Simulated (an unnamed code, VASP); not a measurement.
# MnH2O2 (Pyrochroite): VASP beside the unnamed code, part 2 of 2

Aim: how closely do two programs agree when they are given the same cell, functional and k mesh? The cell is taken from a series of runs on this material, whose earlier steps may have relaxed, scaled, displaced or heated it; both programs get it as it stands.

VASP 6.6.1 and the unnamed code.

So far: Starting point; the unnamed code: relaxation of cell and atoms, LDA, DFT+U.

**3. VASP: relaxation of cell and atoms, LDA, DFT+U**

Level of this step: LDA, DFT+U (Mn d 3.9 eV), spin-polarised from a ferromagnetic start; plane waves and PAW (Mn_pv, H, O) (VASP).

The same cell, functional (in two slightly different forms), mesh and smearing now go to VASP, with its own data sets.

Lines of VASP's logs that name or quote its potential files are left out.

Contents of INCAR:

```
SYSTEM = MnH2O2
PREC = Accurate
ENCUT = 600
EDIFF = 1E-07
NELM = 200
ISMEAR = 0
SIGMA = 0.02
LREAL = .FALSE.
ALGO = Normal
GGA = PW92
NBANDS = 25
ISPIN = 2
MAGMOM = 4.22 0 0 0.03 0.03
LDAU = .TRUE.
LDAUTYPE = 2
LDAUL = 2 -1 -1
LDAUU = 3.9 0 0
LDAUJ = 0 0 0
LDAUPRINT = 1
LASPH = .TRUE.
LMAXMIX = 4
LORBIT = 11
LWAVE = .FALSE.
LCHARG = .FALSE.
ISIF = 3
IBRION = 2
NSW = 80
EDIFFG = -0.005
GGA_COMPAT = .FALSE.
NELMIN = 4
KPAR = 2
```

Contents of POSCAR:

```
MnH2O2
1.0
    3.2500000000      0.0000000000      0.0000000000
   -1.6250000000      2.8145830000      0.0000000000
    0.0000000000      0.0000000000      4.4800000000
Mn H O
1 2 2
Direct
    0.0000000000      0.0000000000      0.0000000000
    0.3333333333      0.6666666667      0.4460000000
    0.6666666667      0.3333333333      0.5540000000
    0.3333333333      0.6666666667      0.2260000000
    0.6666666667      0.3333333333      0.7740000000
```

Contents of KPOINTS:

```
Automatic mesh
0
Gamma
9 9 6
0 0 0
```

The projector-augmented-wave data sets are Mn_pv, H and O (LDA family, release 64).

Launch:

```bash
$ mpirun -np 2 vasp_std
```

Numbers of over 12 decimals in the logs are rounded to 6 here.

What it wrote:

```text
[banner, memory and clock lines left out]
running    2 mpi-ranks, on    1 nodes
 distrk:  each k-point on    1 cores,    2 groups
 distr:  one band on    1 cores,    1 groups

 POSCAR found type information on POSCAR MnH O
 POSCAR found :  3 types and       5 ions
|                                                                             |
|               ----> ADVICE to this user running VASP <----                  |
|                                                                             |
|     You enforced a specific xc type in the INCAR file but a different       |
|     [... a line on the potential file left out ...]
|     I HOPE YOU KNOW WHAT YOU ARE DOING!                                     |
|                                                                             |

 LDA part: xc-table for (Slater(with rela. corr.)+PW92), standard interpolation
 POSCAR, INCAR and KPOINTS ok, starting setup
 FFT: planning ... GRIDC
 FFT: planning ... GRID_SOFT
 FFT: planning ... GRID
 WAVECAR not read
 entering main loop
       N       E                     dE             d eps       ncg     rms          rms(c)
DAV:   1     0.268778341746E+03    0.26878E+03   -0.15567E+04  6200   0.128E+03
DAV:   2    -0.170994359635E+02   -0.28588E+03   -0.26591E+03  6876   0.371E+02
DAV:   3    -0.346388899156E+02   -0.17539E+02   -0.17363E+02  7085   0.990E+01
DAV:   4    -0.348254199624E+02   -0.18653E+00   -0.18641E+00  6667   0.107E+01
DAV:   5    -0.348274706010E+02   -0.20506E-02   -0.20506E-02  7139   0.112E+00    0.181E+01
DAV:   6    -0.322791666115E+02    0.25483E+01   -0.11132E+01  7698   0.335E+01    0.159E+01
DAV:   7    -0.325755575711E+02   -0.29639E+00   -0.12128E+00  6440   0.133E+01    0.975E+00
DAV:   8    -0.325551656244E+02    0.20392E-01   -0.18244E-01  7038   0.317E+00    0.594E+00
DAV:   9    -0.325789528663E+02   -0.23787E-01   -0.34912E-02  6952   0.177E+00    0.599E-01
DAV:  10    -0.325793635831E+02   -0.41072E-03   -0.82254E-03  7150   0.882E-01    0.196E-01
DAV:  11    -0.325795617076E+02   -0.19812E-03   -0.50244E-04  6554   0.177E-01    0.840E-02
DAV:  12    -0.325795895523E+02   -0.27845E-04   -0.37120E-05  7001   0.750E-02    0.342E-02
DAV:  13    -0.325795961681E+02   -0.66158E-05   -0.11089E-05  6718   0.298E-02    0.115E-02
DAV:  14    -0.325795968532E+02   -0.68514E-06   -0.15124E-06  6709   0.929E-03    0.481E-03
DAV:  15    -0.325795970228E+02   -0.16959E-06   -0.40637E-07  6392   0.477E-03    0.202E-03
DAV:  16    -0.325795970412E+02   -0.18421E-07   -0.31346E-08  3347   0.138E-03
   1 F= -.32579597E+02 E0= -.32579597E+02  d E =-.325796E+02  mag=     5.0000
[... from here on, the cycles between the ionic steps are left out ...]
   2 F= -.32564258E+02 E0= -.32564258E+02  d E =0.153387E-01  mag=     5.0000
  21 F= -.32628937E+02 E0= -.32628937E+02  d E =-.971424E-03  mag=     5.0000
  22 F= -.32629872E+02 E0= -.32629872E+02  d E =-.190565E-02  mag=     5.0000
  23 F= -.32629657E+02 E0= -.32629657E+02  d E =-.169095E-02  mag=     5.0000
  24 F= -.32630124E+02 E0= -.32630124E+02  d E =-.215802E-02  mag=     5.0000
  25 F= -.32630166E+02 E0= -.32630166E+02  d E =-.421902E-04  mag=     5.0000
  26 F= -.32630213E+02 E0= -.32630213E+02  d E =-.887679E-04  mag=     5.0000
  27 F= -.32630202E+02 E0= -.32630202E+02  d E =-.782911E-04  mag=     5.0000
  28 F= -.32630225E+02 E0= -.32630225E+02  d E =-.101121E-03  mag=     5.0000
  29 F= -.32630247E+02 E0= -.32630247E+02  d E =-.224206E-04  mag=     5.0000
 trial-energy change:   -0.000022  1 .order   -0.000022   -0.000037   -0.000007
 step:   0.2875(harm=  0.2875)  dis= 0.00050  next Energy=   -32.630248 (dE=-0.232E-04)
 bond charge predicted
       N       E                     dE             d eps       ncg     rms          rms(c)
DAV:   1    -0.326302519417E+02   -0.45075E-05   -0.16918E-04  6323   0.106E-01    0.153E-02
DAV:   2    -0.326302488655E+02    0.30762E-05   -0.81603E-06  6920   0.261E-02    0.104E-02
DAV:   3    -0.326302487065E+02    0.15906E-06   -0.58574E-07  6844   0.823E-03    0.475E-03
DAV:   4    -0.326302486060E+02    0.10050E-06   -0.80976E-08  4147   0.236E-03    0.262E-03
DAV:   5    -0.326302485820E+02    0.24001E-07   -0.44451E-08  3367   0.191E-03
  30 F= -.32630249E+02 E0= -.32630249E+02  d E =-.235628E-04  mag=     5.0000
 curvature:  -0.29 expect dE=-0.269E-05 dE for cont linesearch -0.340E-07
 trial: gam= 0.03462 g(F)=  0.115E-05 g(S)=  0.825E-05 ort = 0.617E-05 (trialstep = 0.243E+00)
 search vector abs. value=  0.102E-04
 reached required accuracy - stopping structural energy minimisation
```

OUTCAR, selected parts (step 3):

```text
ion  position               nearest neighbor table
   1  0.000  0.000  0.000-   4 2.13   5 2.13   5 2.13   4 2.13   5 2.13   4 2.13
   2  0.333  0.667  0.446-   4 0.99
   3  0.667  0.333  0.554-   5 0.99
   4  0.333  0.667  0.226-   2 0.99   1 2.13   1 2.13   1 2.13
   5  0.667  0.333  0.774-   3 0.99   1 2.13   1 2.13   1 2.13

  LATTYP: Found a hexagonal cell.
 ALAT       =     3.2500000000
 C/A-ratio  =     1.3784615385

 Subroutine GETGRP returns: Found 12 space group operations
 (whereof 12 operations were pure point group operations)

The static configuration has the point symmetry D_3d.

 Found     62 irreducible k-points:

   k-points           NKPTS =     62   k-points in BZ     NKDIM =     62   number of bands    NBANDS=     25

   dimension x,y,z NGX =    28 NGY =   28 NGZ =   36
   dimension x,y,z NGXF=    56 NGYF=   56 NGZF=   72

   ENCUT  =  600.0 eV  44.10 Ry    6.64 a.u.   6.49  6.49  8.95*2*pi/ulx,y,z

   NELECT =      27.0000    total number of electrons

 k-points in reciprocal lattice and weights: Automatic mesh
   0.00000000  0.00000000  0.00000000       0.002
   0.11111111  0.00000000  0.00000000       0.012
   0.22222222  0.00000000  0.00000000       0.012
   0.33333333  0.00000000  0.00000000       0.012
   0.44444444  0.00000000  0.00000000       0.012
   0.11111111  0.11111111  0.00000000       0.012
   0.22222222  0.11111111  0.00000000       0.025
   0.33333333  0.11111111  0.00000000       0.025
   0.44444444  0.11111111  0.00000000       0.012
[...]
0.33333333  0.22222222  0.50000000       0.025
   0.33333333  0.33333333  0.50000000       0.004

atom =   1  type =  1  l = 2

 onsite density matrix

spin component  1

  0.9568  0.0000 -0.0000 -0.0216 -0.0000
  0.0000  0.9649 -0.0000  0.0000 -0.0216
 -0.0000 -0.0000  0.9326  0.0000  0.0000
 -0.0216  0.0000  0.0000  0.9649  0.0000
 -0.0000 -0.0216  0.0000  0.0000  0.9568

spin component  2

  0.0424  0.0000 -0.0000 -0.0319  0.0000
  0.0000  0.0586 -0.0000 -0.0000 -0.0319
 -0.0000 -0.0000  0.0089 -0.0000  0.0000
 -0.0319 -0.0000 -0.0000  0.0586 -0.0000
  0.0000 -0.0319  0.0000 -0.0000  0.0424

 occupancies and eigenvectors

  o =  0.0089  v =  0.0000  0.0000  0.0000  0.0000  0.0000 -0.0000  0.0000 -1.0000 -0.0000  0.0000      0.0000  0.0000  0.0000  0.0000  0.0000  0.0000  0.0000  0.0000  0.0000  0.0000
  o =  0.0176  v =  0.0000  0.0000  0.0000  0.0000  0.0000  0.7894 -0.0000 -0.0000  0.6139 -0.0000      0.0000  0.0000  0.0000  0.0000  0.0000  0.0000  0.0000  0.0000  0.0000  0.0000
  o =  0.0176  v =  0.0000  0.0000  0.0000  0.0000  0.0000  0.0000  0.6139  0.0000  0.0000  0.7894      0.0000  0.0000  0.0000  0.0000  0.0000  0.0000  0.0000  0.0000  0.0000  0.0000
  o =  0.0834  v =  0.0000  0.0000  0.0000  0.0000  0.0000  0.6139 -0.0000  0.0000 -0.7894  0.0000      0.0000  0.0000  0.0000  0.0000  0.0000  0.0000  0.0000  0.0000  0.0000  0.0000
  o =  0.0834  v =  0.0000  0.0000  0.0000  0.0000  0.0000  0.0000  0.7894 -0.0000 -0.0000 -0.6139      0.0000  0.0000  0.0000  0.0000  0.0000  0.0000  0.0000  0.0000  0.0000  0.0000
  o =  0.9326  v =  0.0000  0.0000 -1.0000  0.0000  0.0000  0.0000  0.0000  0.0000  0.0000  0.0000      0.0000  0.0000  0.0000  0.0000  0.0000  0.0000  0.0000  0.0000  0.0000  0.0000
  o =  0.9389  v = -0.7698  0.0000  0.0000 -0.6383  0.0000  0.0000  0.0000  0.0000  0.0000  0.0000      0.0000  0.0000  0.0000  0.0000  0.0000  0.0000  0.0000  0.0000  0.0000  0.0000
  o =  0.9389  v =  0.0000  0.6383  0.0000  0.0000  0.7698  0.0000  0.0000  0.0000  0.0000  0.0000      0.0000  0.0000  0.0000  0.0000  0.0000  0.0000  0.0000  0.0000  0.0000  0.0000
  o =  0.9828  v = -0.6383 -0.0000  0.0000  0.7698  0.0000  0.0000  0.0000  0.0000  0.0000  0.0000      0.0000  0.0000  0.0000  0.0000  0.0000  0.0000  0.0000  0.0000  0.0000  0.0000
  o =  0.9828  v =  0.0000 -0.7698  0.0000 -0.0000  0.6383  0.0000  0.0000  0.0000  0.0000  0.0000      0.0000  0.0000  0.0000  0.0000  0.0000  0.0000  0.0000  0.0000  0.0000  0.0000

 average (electrostatic) potential at core
       1 -70.2025       2 -35.5025       3 -35.5025       4 -72.8106       5 -72.8106

 E-fermi :   4.0080

 spin component 1
 k-point     1 :       0.0000    0.0000    0.0000
  band No.  band energies     occupation
    ...
     12       0.9896      1.00000
     13       1.1270      1.00000
     14       1.1270      1.00000
     15       3.4375      1.00000
     16       3.4375      1.00000
     17       5.2271      0.00000
     18       8.6067      0.00000
     19      14.2395      0.00000
     20      17.0347      0.00000
     21      17.0347      0.00000
    ...

 k-point     2 :       0.1111    0.0000    0.0000
  band No.  band energies     occupation
    ...
     12       0.8740      1.00000
     13       1.2164      1.00000
     14       1.3329      1.00000
     15       3.3083      1.00000
     16       3.4259      1.00000
     17       5.8201      0.00000
     18       9.0689      0.00000
     19      14.1328      0.00000
     20      15.2516      0.00000
     21      17.2867      0.00000
    ...

 k-point     3 :       0.2222    0.0000    0.0000
  band No.  band energies     occupation
    ...
     12       0.7630      1.00000
     13       1.2943      1.00000
     14       1.4371      1.00000
     15       2.9621      1.00000
     16       3.4526      1.00000
     17       7.0792      0.00000
     18      10.1023      0.00000
     19      13.2967      0.00000
     20      14.1468      0.00000
     21      16.0879      0.00000
    ...

 k-point     4 :       0.3333    0.0000    0.0000
  band No.  band energies     occupation
    ...
     12       0.6343      1.00000
     13       1.3040      1.00000
     14       1.3629      1.00000
     15       2.5737      1.00000
     16       3.5560      1.00000
     17       8.3547      0.00000
     18      11.0138      0.00000
     19      12.0579      0.00000
     20      13.8470      0.00000
     21      15.5038      0.00000
    ...

 k-point     5 :       0.4444    0.0000    0.0000
  band No.  band energies     occupation
    ...
     12       0.5408      1.00000
     13       1.1210      1.00000
     14       1.3434      1.00000
     15       2.3355      1.00000
     16       3.6469      1.00000
     17       9.2402      0.00000
     18      11.2500      0.00000
     19      11.3478      0.00000
     20      13.9038      0.00000
     21      15.3017      0.00000
    ...

 k-point     6 :       0.1111    0.1111    0.0000
  band No.  band energies     occupation
    ...
     12       0.8427      1.00000
     13       1.2668      1.00000
     14       1.4907      1.00000
     15       3.2312      1.00000
     16       3.2327      1.00000
     17       6.7364      0.00000
     18       9.8151      0.00000
     19      13.6703      0.00000
     20      14.3419      0.00000
     21      16.1425      0.00000
    ...

  Total        0.0108804      0.0108804      0.0248646     -0.0000000      0.0000000     -0.0000000
  in kB        0.4275306      0.4275307      0.9770179     -0.0000000      0.0000000     -0.0000000
  external PRESSURE =       0.6106930 kB  Pullay stress =       0.0000000 kB

  energy-cutoff  :      600.00
  volume of cell :       40.77
      direct lattice vectors                 reciprocal lattice vectors
     3.261115439 -0.000000000  0.000000000     0.306643545  0.177040706  0.000000000
    -1.630557720  2.824209257 -0.000000000     0.000000000  0.354081412  0.000000000
    -0.000000000 -0.000000000  4.427167188    -0.000000000  0.000000000  0.225878075

 POSITION                                       TOTAL-FORCE (eV/Angst)
 -----------------------------------------------------------------------------------
      0.00000     -0.00000      0.00000         0.000000      0.000000      0.000000
     -0.00000      1.88281      2.05375         0.000000      0.000000     -0.002009
      1.63056      0.94140      2.37342        -0.000000     -0.000000      0.002009
     -0.00000      1.88281      1.06984         0.000000      0.000000     -0.002813
      1.63056      0.94140      3.35733        -0.000000     -0.000000      0.002813
 -----------------------------------------------------------------------------------
    total drift:                                0.000000     -0.000000     -0.000000

  FREE ENERGIE OF THE ION-ELECTRON SYSTEM (eV)
  ---------------------------------------------------
  free  energy   TOTEN  =       -32.6302485820 eV

  energy  without entropy=      -32.6302485820  energy(sigma->0) =      -32.63024858

 reached required accuracy - stopping structural energy minimisation

 total charge
# of ion       s       p       d       tot
------------------------------------------
    1        0.210   6.195   4.966  11.372
    2        0.590   0.125   0.000   0.715
    3        0.590   0.125   0.000   0.715
    4        1.540   3.561   0.000   5.101
    5        1.540   3.561   0.000   5.101
--------------------------------------------------
tot          4.471  13.567   4.966  23.004

 magnetization (x)
# of ion       s       p       d       tot
------------------------------------------
    1        0.022   0.021   4.555   4.598
    2        0.005   0.002   0.000   0.007
    3        0.005   0.002   0.000   0.007
    4        0.012   0.054   0.000   0.067
    5        0.012   0.054   0.000   0.067
--------------------------------------------------
tot          0.055   0.134   4.555   4.745

[... 6 further parts left out ...]
```

CONTCAR:

```
MnH2O2
   1.00000000000000
     3.2611154391574169   -0.0000000000000000    0.0000000000000000
    -1.6305577195787084    2.8242092567262760   -0.0000000000000000
    -0.0000000000000000   -0.0000000000000000    4.4271671882698396
  Mn              H               O
     1     2     2
Direct
     0.0000000000000000    0.0000000000000000    0.0000000000000000
     0.3333333332999970    0.6666666667000030    0.4638959986461820
     0.6666666667000030    0.3333333332999970    0.5361040013538180
     0.3333333332999970    0.6666666667000030    0.2416525041738742
     0.6666666667000030    0.3333333332999970    0.7583474958261257
```

**4. Side by side**

Known differences besides the potentials themselves: VASP starts from the moments at which the unnamed code ended; U acts on the PAW sphere in VASP and on atomic orbitals in the unnamed code, so only states and trends compare; the data sets hold 29 valence electrons in the unnamed code (on its default PAW (the set named soft_2) files) and 27 in VASP; the cutoff is 420 eV in the unnamed code and 600 eV in VASP; VASP's log shows a relativistic correction to its local exchange, the unnamed code's none; the unnamed code adds a Pulay correction to the stress that steers its cell, VASP none; site moments are counted in spheres of each program's own size. Total energies have different zeros and are not compared.

The two programs side by side:

| quantity | unnamed code | VASP | difference |
| --- | --- | --- | --- |
| volume (Å³) | 41.43 | 40.77 | +1.61 % |
| edge a after relaxation, in the typed setting (Å) | 3.280 | 3.261 | +0.57 % |
| edge c after relaxation, in the typed setting (Å) | 4.448 | 4.427 | +0.46 % |
| total moment (μB) | 5.00 | 5.00 | 0.00 |
| moment on Mn1 (μB) | 4.22 | 4.60 | -0.38 |
| moment on O4 (μB) | 0.03 | 0.07 | -0.03 |
| moment on O5 (μB) | 0.03 | 0.07 | -0.03 |

**5. What the set-up changes**

Further runs change the set-up of one program: the unnamed code's method, potentials or start, or VASP's data sets, cutoff or form of LDA. The table gives the unnamed code less VASP for each quantity, since a change that brings one quantity closer may part another.

| run | volume (%) | total moment (μB) | edge a after relaxation, in the typed setting (%) | edge c after relaxation, in the typed setting (%) |
| --- | --- | --- | --- | --- |
| as above | 1.6 | 0 | 0.57 | 0.46 |
| VASP with the data sets Mn_sv, H and O | 3.0 | 0 | 0.98 | 0.98 |

**6. Results**

```yaml
difference_in_volume_relaxation_of_cell_and_atoms_lda_dft_u: 1.6 %
```

The difference in volume is 1.6 % (relaxation of cell and atoms, LDA, DFT+U). The data sets hold unlike numbers of valence electrons (29 in the unnamed code and 27 in VASP), so part of the differences may come from the potentials. Relaxation of cell and atoms, LDA, DFT+U, VASP with the data sets Mn_sv, H and O: the difference in volume goes from 1.6 to 3.0 %; the difference in edge a after relaxation, in the typed setting goes from 0.57 to 0.98 %; the difference in edge c after relaxation, in the typed setting goes from 0.46 to 0.98 %. 1 further pair of this series is not shown here. How closely two codes agree says nothing of how well the functional describes the real material.

[Lines on the potential files, build, host, timing and source positions are cut from VASP's logs without a mark.]

[Logs are printed without paths, hosts, clocks, repeated set-up lines and the standing remarks that a program may print on its own settings, such as how far it seeks lower states.]

[Hosts, paths, dates, database ids (printed as entryN), source tags and the programs' standing remarks are cut or masked in the printed files.]

[VASP runs that did not converge can be left out without a line of their own.]
